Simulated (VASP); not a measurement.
# Shielding tensors and field gradients of BiF3, part 2 of 3

What are the shielding tensors of BiF3? The cell has space group Fm-3m. The start is a cell from a database of measured crystal structures.

VASP 6.6.1, plane waves and PAW; the level of theory is named at each step.

So far. Step 2 (Ground state): The cell has a gap of 3.94 eV on this mesh and a pressure of -11.1 GPa, which holds the misfit of the given cell and coordinates with this functional, and any error of cutoff, mesh and data sets. Spin-orbit coupling is left out, which can shift or reorder these edges.

### Step 3. Shielding tensors

This step: chemical shifts by linear response (GIPAW), LDA; plane waves and PAW (Bi_d, F) (VASP 6.6.1).

LCHIMAG computes the induced currents by linear response. It needs tightly converged orbitals and a cutoff well above the default; LEFG adds the field gradients at no cost.

INCAR

```
SYSTEM = BiF3
PREC = Accurate
ENCUT = 560
EDIFF = 1E-09
NELM = 100
ISMEAR = 0
SIGMA = 0.01
LREAL = .FALSE.
ALGO = Normal
GGA = CA
NBANDS = 24
LWAVE = .FALSE.
LCHARG = .FALSE.
KPAR = 2
LCHIMAG = .TRUE.
LEFG = .TRUE.
DQ = 0.001
ICHIBARE = 1
LNMR_SYM_RED = .TRUE.
```

POSCAR

```
BiF3
1.0
    0.0000000000      2.8916000000      2.8916000000
    2.8916000000      0.0000000000      2.8916000000
    2.8916000000      2.8916000000      0.0000000000
Bi F
1 3
Direct
    0.0000000000      0.0000000000      0.0000000000
    0.7500000000      0.7500000000      0.7500000000
    0.2500000000      0.2500000000      0.2500000000
    0.5000000000      0.5000000000      0.5000000000
```

KPOINTS

```
Automatic mesh
0
Gamma
6 6 6
0 0 0
```

The projector-augmented-wave data sets are Bi_d and F (LDA family, release 64).

On the command line:

```console
mpirun -np 2 vasp_std
```

Output:

```text
[banner, memory and clock lines left out]
running    2 mpi-ranks, on    1 nodes
 distrk:  each k-point on    1 cores,    2 groups
 distr:  one band on    1 cores,    1 groups

 POSCAR found type information on POSCAR BiF
 POSCAR found :  2 types and       4 ions
 LDA part: xc-table for (Slater(with rela. corr.)+CA(PZ))
 , standard interpolation
 POSCAR, INCAR and KPOINTS ok, starting setup
 FFT: planning ... GRIDC
 FFT: planning ... GRID_SOFT
 FFT: planning ... GRID
 WAVECAR not read
 entering main loop
       N       E                     dE             d eps       ncg     rms          rms(c)
DAV:   1     0.410645922332E+03    0.41065E+03   -0.20562E+04   768   0.197E+03
DAV:   2     0.125069487994E+02   -0.39814E+03   -0.37927E+03   864   0.531E+02
DAV:   3    -0.229113672728E+02   -0.35418E+02   -0.35235E+02   880   0.159E+02
DAV:   4    -0.237749563204E+02   -0.86359E+00   -0.86313E+00   912   0.263E+01
DAV:   5    -0.238019941096E+02   -0.27038E-01   -0.27037E-01  1072   0.450E+00    0.952E+00
DAV:   6    -0.207641017861E+02    0.30379E+01   -0.89266E+00  1064   0.292E+01    0.327E+00
DAV:   7    -0.206510752493E+02    0.11303E+00   -0.66754E-01   880   0.628E+00    0.185E+00
DAV:   8    -0.205772485807E+02    0.73827E-01   -0.17620E-01   984   0.517E+00    0.402E-01
DAV:   9    -0.205761923309E+02    0.10562E-02   -0.23277E-02  1032   0.119E+00    0.135E-01
DAV:  10    -0.205760826694E+02    0.10966E-03   -0.12178E-03   960   0.410E-01    0.784E-02
DAV:  11    -0.205760835659E+02   -0.89648E-06   -0.45497E-04   944   0.361E-01    0.297E-02
DAV:  12    -0.205760636003E+02    0.19966E-04   -0.20523E-04   928   0.221E-01    0.140E-02
DAV:  13    -0.205760595696E+02    0.40307E-05   -0.25691E-05   944   0.450E-02    0.301E-03
DAV:  14    -0.205760595779E+02   -0.83019E-08   -0.20650E-06  1008   0.139E-02    0.946E-04
DAV:  15    -0.205760595902E+02   -0.12231E-07   -0.14436E-07  1184   0.575E-03    0.874E-04
DAV:  16    -0.205760595662E+02    0.23926E-07   -0.86866E-08  1024   0.479E-03    0.114E-04
DAV:  17    -0.205760595666E+02   -0.34379E-09   -0.63637E-09   880   0.609E-04
ion   1
     0.0000000     0.0000000     0.0000000    -0.0000000     0.0000000    -0.0000000
     0.0000690     0.0000000     0.0000000    -0.0000000     0.0000000    -0.0000000
     0.0000950     0.0000000     0.0000000    -0.0000000     0.0000000    -0.0000000
     0.0001308     0.0000000     0.0000000    -0.0000000     0.0000000    -0.0000000
     0.0001801     0.0000000     0.0000000    -0.0000000     0.0000000    -0.0000000

     0.0000000    -0.0000000     0.0000000    -0.0000000     0.0000000    -0.0000000
     0.0000690    -0.0000000     0.0000000    -0.0000000     0.0000000    -0.0000000
     0.0000950    -0.0000000     0.0000000    -0.0000000     0.0000000    -0.0000000
     0.0001308    -0.0000000     0.0000000    -0.0000000     0.0000000    -0.0000000
     0.0001801    -0.0000000     0.0000000    -0.0000000     0.0000000    -0.0000000

ion   2
     0.0000000    -0.0000000     0.0000000    -0.0000000    -0.0000000    -0.0000000
     0.0000310    -0.0000000     0.0000000    -0.0000000    -0.0000000    -0.0000000
     0.0000427    -0.0000000     0.0000000    -0.0000000    -0.0000000    -0.0000000
     0.0000588    -0.0000000     0.0000000    -0.0000000    -0.0000000    -0.0000000
     0.0000810    -0.0000000     0.0000000    -0.0000000    -0.0000000    -0.0000000

     0.0000000    -0.0000000     0.0000000    -0.0000000    -0.0000000    -0.0000000
     0.0000310    -0.0000000     0.0000000    -0.0000000    -0.0000000    -0.0000000
     0.0000427    -0.0000000     0.0000000    -0.0000000    -0.0000000    -0.0000000
     0.0000588    -0.0000000     0.0000000    -0.0000000    -0.0000000    -0.0000000
     0.0000810    -0.0000000     0.0000000    -0.0000000    -0.0000000    -0.0000000

ion   3
     0.0000000    -0.0000000     0.0000000     0.0000000     0.0000000    -0.0000000
     0.0000310    -0.0000000     0.0000000     0.0000000     0.0000000    -0.0000000
     0.0000427    -0.0000000     0.0000000     0.0000000     0.0000000    -0.0000000
     0.0000588    -0.0000000     0.0000000     0.0000000     0.0000000    -0.0000000
     0.0000810    -0.0000000     0.0000000     0.0000000     0.0000000    -0.0000000

     0.0000000    -0.0000000     0.0000000     0.0000000     0.0000000    -0.0000000
     0.0000310    -0.0000000     0.0000000     0.0000000     0.0000000    -0.0000000
     0.0000427    -0.0000000     0.0000000     0.0000000     0.0000000    -0.0000000
     0.0000588    -0.0000000     0.0000000     0.0000000     0.0000000    -0.0000000
     0.0000810    -0.0000000     0.0000000     0.0000000     0.0000000    -0.0000000

ion   4
     0.0000000     0.0000000    -0.0000000     0.0000000     0.0000000     0.0000000
     0.0000310     0.0000000    -0.0000000     0.0000000     0.0000000     0.0000000
     0.0000427     0.0000000    -0.0000000     0.0000000     0.0000000     0.0000000
     0.0000588     0.0000000    -0.0000000     0.0000000     0.0000000     0.0000000
     0.0000810     0.0000000    -0.0000000     0.0000000     0.0000000     0.0000000

     0.0000000     0.0000000    -0.0000000     0.0000000     0.0000000     0.0000000
     0.0000310     0.0000000    -0.0000000     0.0000000     0.0000000     0.0000000
     0.0000427     0.0000000    -0.0000000     0.0000000     0.0000000     0.0000000
     0.0000588     0.0000000    -0.0000000     0.0000000     0.0000000     0.0000000
     0.0000810     0.0000000    -0.0000000     0.0000000     0.0000000     0.0000000

   1 F= -.20576060E+02 E0= -.20576060E+02  d E =-.126420E-26
DAV:   1    -0.254367237201E+03   -0.25437E+03    0.00000E+00     0   0.000E+00
DAV:   2    -0.254367237201E+03    0.00000E+00    0.00000E+00     0   0.000E+00
BDIR= 1  IDIR= 2  IQ= -1
DAV:   1    -0.508735106839E+03   -0.50874E+03   -0.33417E-02   944   0.129E+00
DAV:   2    -0.508735274059E+03   -0.16722E-03   -0.16722E-03   856   0.295E-01
DAV:   3    -0.508735276078E+03   -0.20185E-05   -0.20185E-05  1096   0.352E-02
DAV:   4    -0.508735276125E+03   -0.47238E-07   -0.47251E-07   936   0.484E-03
DAV:   5    -0.508735276127E+03   -0.25126E-08   -0.24321E-08   920   0.902E-04
DAV:   6    -0.508735276127E+03   -0.37971E-10   -0.10928E-09   640   0.205E-04
       N       E                     dE             d eps       ncg     rms
RMM:   1    -0.111028994298E+03   -0.11103E+03   -0.18237E+02  1031   0.924E+01
RMM:   2    -0.119334799371E+03   -0.83058E+01   -0.43953E+01  1353   0.277E+01
RMM:   3    -0.120098316705E+03   -0.76352E+00   -0.16237E+00  1387   0.601E+00
RMM:   4    -0.120155738926E+03   -0.57422E-01   -0.21848E-01  1411   0.152E+00
[...]
RMM:  11    -0.120193069864E+03   -0.84552E-08   -0.29806E-08   956   0.269E-04
RMM:  12    -0.120193069865E+03   -0.95896E-09   -0.29475E-09   680   0.109E-04
BDIR= 3  IDIR= 1  IQ=  0
DAV:   1    -0.508734636094E+03   -0.50873E+03   -0.34183E-10   496   0.172E-04
DAV:   2    -0.508734636094E+03   -0.13631E-09   -0.56929E-11   456   0.736E-05
       N       E                     dE             d eps       ncg     rms
RMM:   1    -0.110909454302E+03   -0.11091E+03   -0.18356E+02  1036   0.959E+01
RMM:   2    -0.119294720004E+03   -0.83853E+01   -0.44072E+01  1390   0.286E+01
RMM:   3    -0.120099699775E+03   -0.80498E+00   -0.19488E+00  1409   0.616E+00
RMM:   4    -0.120170320182E+03   -0.70620E-01   -0.23184E-01  1396   0.155E+00
RMM:   5    -0.120176576229E+03   -0.62560E-02   -0.16494E-02  1418   0.469E-01
RMM:   6    -0.120177237375E+03   -0.66115E-03   -0.20453E-03  1414   0.125E-01
RMM:   7    -0.120177303543E+03   -0.66168E-04   -0.20782E-04  1423   0.356E-02
RMM:   8    -0.120177310526E+03   -0.69828E-05   -0.20745E-05  1420   0.959E-03
RMM:   9    -0.120177311364E+03   -0.83830E-06   -0.33573E-06  1347   0.293E-03
RMM:  10    -0.120177311445E+03   -0.80662E-07   -0.21552E-07  1160   0.806E-04
RMM:  11    -0.120177311453E+03   -0.84031E-08   -0.30710E-08   869   0.266E-04
RMM:  12    -0.120177311454E+03   -0.97893E-09   -0.29404E-09   611   0.108E-04
BDIR= 3  IDIR= 1  IQ=  1
DAV:   1    -0.508736186639E+03   -0.50874E+03   -0.33393E-02   936   0.129E+00
DAV:   2    -0.508736357416E+03   -0.17078E-03   -0.17078E-03   872   0.301E-01
DAV:   3    -0.508736359622E+03   -0.22062E-05   -0.22063E-05  1088   0.357E-02
DAV:   4    -0.508736359677E+03   -0.54951E-07   -0.54854E-07   976   0.505E-03
DAV:   5    -0.508736359679E+03   -0.16496E-08   -0.17120E-08   864   0.714E-04
DAV:   6    -0.508736359679E+03   -0.17508E-10   -0.10848E-09   656   0.205E-04
       N       E                     dE             d eps       ncg     rms
RMM:   1    -0.110902284515E+03   -0.11090E+03   -0.18359E+02  1038   0.959E+01
RMM:   2    -0.119275217161E+03   -0.83729E+01   -0.43962E+01  1389   0.286E+01
RMM:   3    -0.120083186622E+03   -0.80797E+00   -0.19587E+00  1405   0.619E+00
RMM:   4    -0.120154241285E+03   -0.71055E-01   -0.23405E-01  1405   0.156E+00
RMM:   5    -0.120160559932E+03   -0.63186E-02   -0.16630E-02  1434   0.477E-01
RMM:   6    -0.120161227938E+03   -0.66801E-03   -0.20773E-03  1459   0.126E-01
RMM:   7    -0.120161295004E+03   -0.67066E-04   -0.20875E-04  1459   0.360E-02
RMM:   8    -0.120161302046E+03   -0.70424E-05   -0.20997E-05  1473   0.971E-03
RMM:   9    -0.120161302893E+03   -0.84743E-06   -0.33804E-06  1432   0.295E-03
RMM:  10    -0.120161302975E+03   -0.81704E-07   -0.21904E-07  1257   0.816E-04
RMM:  11    -0.120161302984E+03   -0.85449E-08   -0.31126E-08   962   0.270E-04
RMM:  12    -0.120161302985E+03   -0.99953E-09   -0.30116E-09   678   0.109E-04
BDIR= 3  IDIR= 2  IQ= -1
DAV:   1    -0.508735106839E+03   -0.50874E+03   -0.33417E-02   944   0.129E+00
DAV:   2    -0.508735274059E+03   -0.16722E-03   -0.16722E-03   856   0.295E-01
DAV:   3    -0.508735276078E+03   -0.20185E-05   -0.20185E-05  1096   0.352E-02
DAV:   4    -0.508735276125E+03   -0.47247E-07   -0.47252E-07   936   0.484E-03
DAV:   5    -0.508735276127E+03   -0.23527E-08   -0.24323E-08   920   0.902E-04
DAV:   6    -0.508735276128E+03   -0.27768E-09   -0.10926E-09   640   0.205E-04
       N       E                     dE             d eps       ncg     rms
RMM:   1    -0.110582861217E+03   -0.11058E+03   -0.18321E+02  1025   0.952E+01
RMM:   2    -0.118882842044E+03   -0.83000E+01   -0.44172E+01  1367   0.288E+01
RMM:   3    -0.119700348616E+03   -0.81751E+00   -0.20438E+00  1398   0.629E+00
RMM:   4    -0.119771829818E+03   -0.71481E-01   -0.23068E-01  1401   0.160E+00
RMM:   5    -0.119778207378E+03   -0.63776E-02   -0.17165E-02  1431   0.486E-01
RMM:   6    -0.119778829402E+03   -0.62202E-03   -0.19177E-03  1449   0.124E-01
RMM:   7    -0.119778889753E+03   -0.60351E-04   -0.18217E-04  1446   0.353E-02
RMM:   8    -0.119778896244E+03   -0.64918E-05   -0.19082E-05  1459   0.970E-03
RMM:   9    -0.119778897035E+03   -0.79087E-06   -0.31637E-06  1405   0.300E-03
RMM:  10    -0.119778897111E+03   -0.75203E-07   -0.18838E-07  1231   0.836E-04
RMM:  11    -0.119778897118E+03   -0.77709E-08   -0.27395E-08   930   0.282E-04
RMM:  12    -0.119778897119E+03   -0.93567E-09   -0.26827E-09   658   0.113E-04
BDIR= 3  IDIR= 2  IQ=  0
DAV:   1    -0.508734636094E+03   -0.50873E+03   -0.34149E-10   496   0.172E-04
DAV:   2    -0.508734636094E+03    0.29218E-10   -0.56835E-11   456   0.736E-05
       N       E                     dE             d eps       ncg     rms
RMM:   1    -0.110594745148E+03   -0.11059E+03   -0.18317E+02  1023   0.952E+01
RMM:   2    -0.118906665624E+03   -0.83119E+01   -0.44271E+01  1368   0.288E+01
RMM:   3    -0.119718750001E+03   -0.81208E+00   -0.20133E+00  1400   0.625E+00
RMM:   4    -0.119789741587E+03   -0.70992E-01   -0.22938E-01  1388   0.159E+00
RMM:   5    -0.119796090181E+03   -0.63486E-02   -0.17024E-02  1410   0.480E-01
RMM:   6    -0.119796708393E+03   -0.61821E-03   -0.18969E-03  1403   0.123E-01
RMM:   7    -0.119796768328E+03   -0.59935E-04   -0.18084E-04  1410   0.352E-02
RMM:   8    -0.119796774765E+03   -0.64370E-05   -0.18830E-05  1411   0.964E-03
RMM:   9    -0.119796775546E+03   -0.78141E-06   -0.31403E-06  1323   0.299E-03
RMM:  10    -0.119796775620E+03   -0.74131E-07   -0.18429E-07  1137   0.831E-04
RMM:  11    -0.119796775628E+03   -0.75939E-08   -0.27011E-08   838   0.279E-04
RMM:  12    -0.119796775629E+03   -0.90294E-09   -0.25313E-09   584   0.112E-04
BDIR= 3  IDIR= 2  IQ=  1
DAV:   1    -0.508733843136E+03   -0.50873E+03   -0.33420E-02   944   0.129E+00
DAV:   2    -0.508734010560E+03   -0.16742E-03   -0.16742E-03   856   0.295E-01
DAV:   3    -0.508734012598E+03   -0.20388E-05   -0.20389E-05  1120   0.354E-02
DAV:   4    -0.508734012643E+03   -0.44294E-07   -0.44342E-07   928   0.467E-03
DAV:   5    -0.508734012645E+03   -0.23948E-08   -0.22782E-08   912   0.875E-04
DAV:   6    -0.508734012645E+03   -0.83958E-10   -0.10706E-09   648   0.201E-04
       N       E                     dE             d eps       ncg     rms
RMM:   1    -0.110605883344E+03   -0.11061E+03   -0.18312E+02  1023   0.952E+01
RMM:   2    -0.118918504616E+03   -0.83126E+01   -0.44273E+01  1373   0.288E+01
RMM:   3    -0.119736226987E+03   -0.81772E+00   -0.20330E+00  1398   0.629E+00
RMM:   4    -0.119807073339E+03   -0.70846E-01   -0.22780E-01  1401   0.160E+00
RMM:   5    -0.119813582981E+03   -0.65096E-02   -0.17084E-02  1429   0.486E-01
RMM:   6    -0.119814220687E+03   -0.63771E-03   -0.20196E-03  1448   0.126E-01
RMM:   7    -0.119814283076E+03   -0.62389E-04   -0.17961E-04  1446   0.355E-02
RMM:   8    -0.119814289531E+03   -0.64545E-05   -0.19103E-05  1459   0.974E-03
RMM:   9    -0.119814290315E+03   -0.78443E-06   -0.31044E-06  1409   0.303E-03
RMM:  10    -0.119814290389E+03   -0.74317E-07   -0.19050E-07  1225   0.844E-04
RMM:  11    -0.119814290397E+03   -0.76157E-08   -0.26066E-08   920   0.280E-04
RMM:  12    -0.119814290398E+03   -0.87954E-09   -0.25220E-09   660   0.112E-04
       N       E                     dE             d eps       ncg     rms
RLQ:   1    -0.594576504446E+01   -0.59458E+01   -0.28571E+02  1005   0.158E+02
RLQ:   2    -0.624598446173E+01   -0.30022E+00   -0.10926E+00  1267   0.322E+00
RLQ:   3    -0.626966373616E+01   -0.23679E-01   -0.32286E-02  1204   0.663E-01
RLQ:   4    -0.627130721461E+01   -0.16435E-02   -0.44742E-03  1251   0.185E-01
RLQ:   5    -0.627148627904E+01   -0.17906E-03   -0.30829E-04  1227   0.478E-02
RLQ:   6    -0.627150567850E+01   -0.19399E-04   -0.60254E-05  1207   0.148E-02
RLQ:   7    -0.627150774806E+01   -0.20696E-05   -0.38353E-06  1145   0.404E-03
RLQ:   8    -0.627150796460E+01   -0.21654E-06   -0.69778E-07   983   0.132E-03
RLQ:   9    -0.627150799716E+01   -0.32554E-07   -0.61918E-08   764   0.422E-04
RLQ:  10    -0.627150800066E+01   -0.35089E-08   -0.13805E-08   551   0.160E-04
RLQ:  11    -0.627150800096E+01   -0.29858E-09   -0.59087E-10   431   0.775E-05
```

It took 1.7 min on 2 MPI ranks of Intel Xeon 6975P-C (Granite Rapids), shared host; peak memory 0.45 GiB.

[end of part 2 of 3]

[Lines on the potential files, build, host, timing and source positions are cut from VASP's logs without a mark.]

[Logs are printed without paths, hosts, clocks, repeated set-up lines and the standing remarks that a program may print on its own settings, such as how far it seeks lower states.]

[Hosts, paths, dates, database ids (printed as entryN), source tags and the programs' standing remarks are cut or masked in the printed files.]
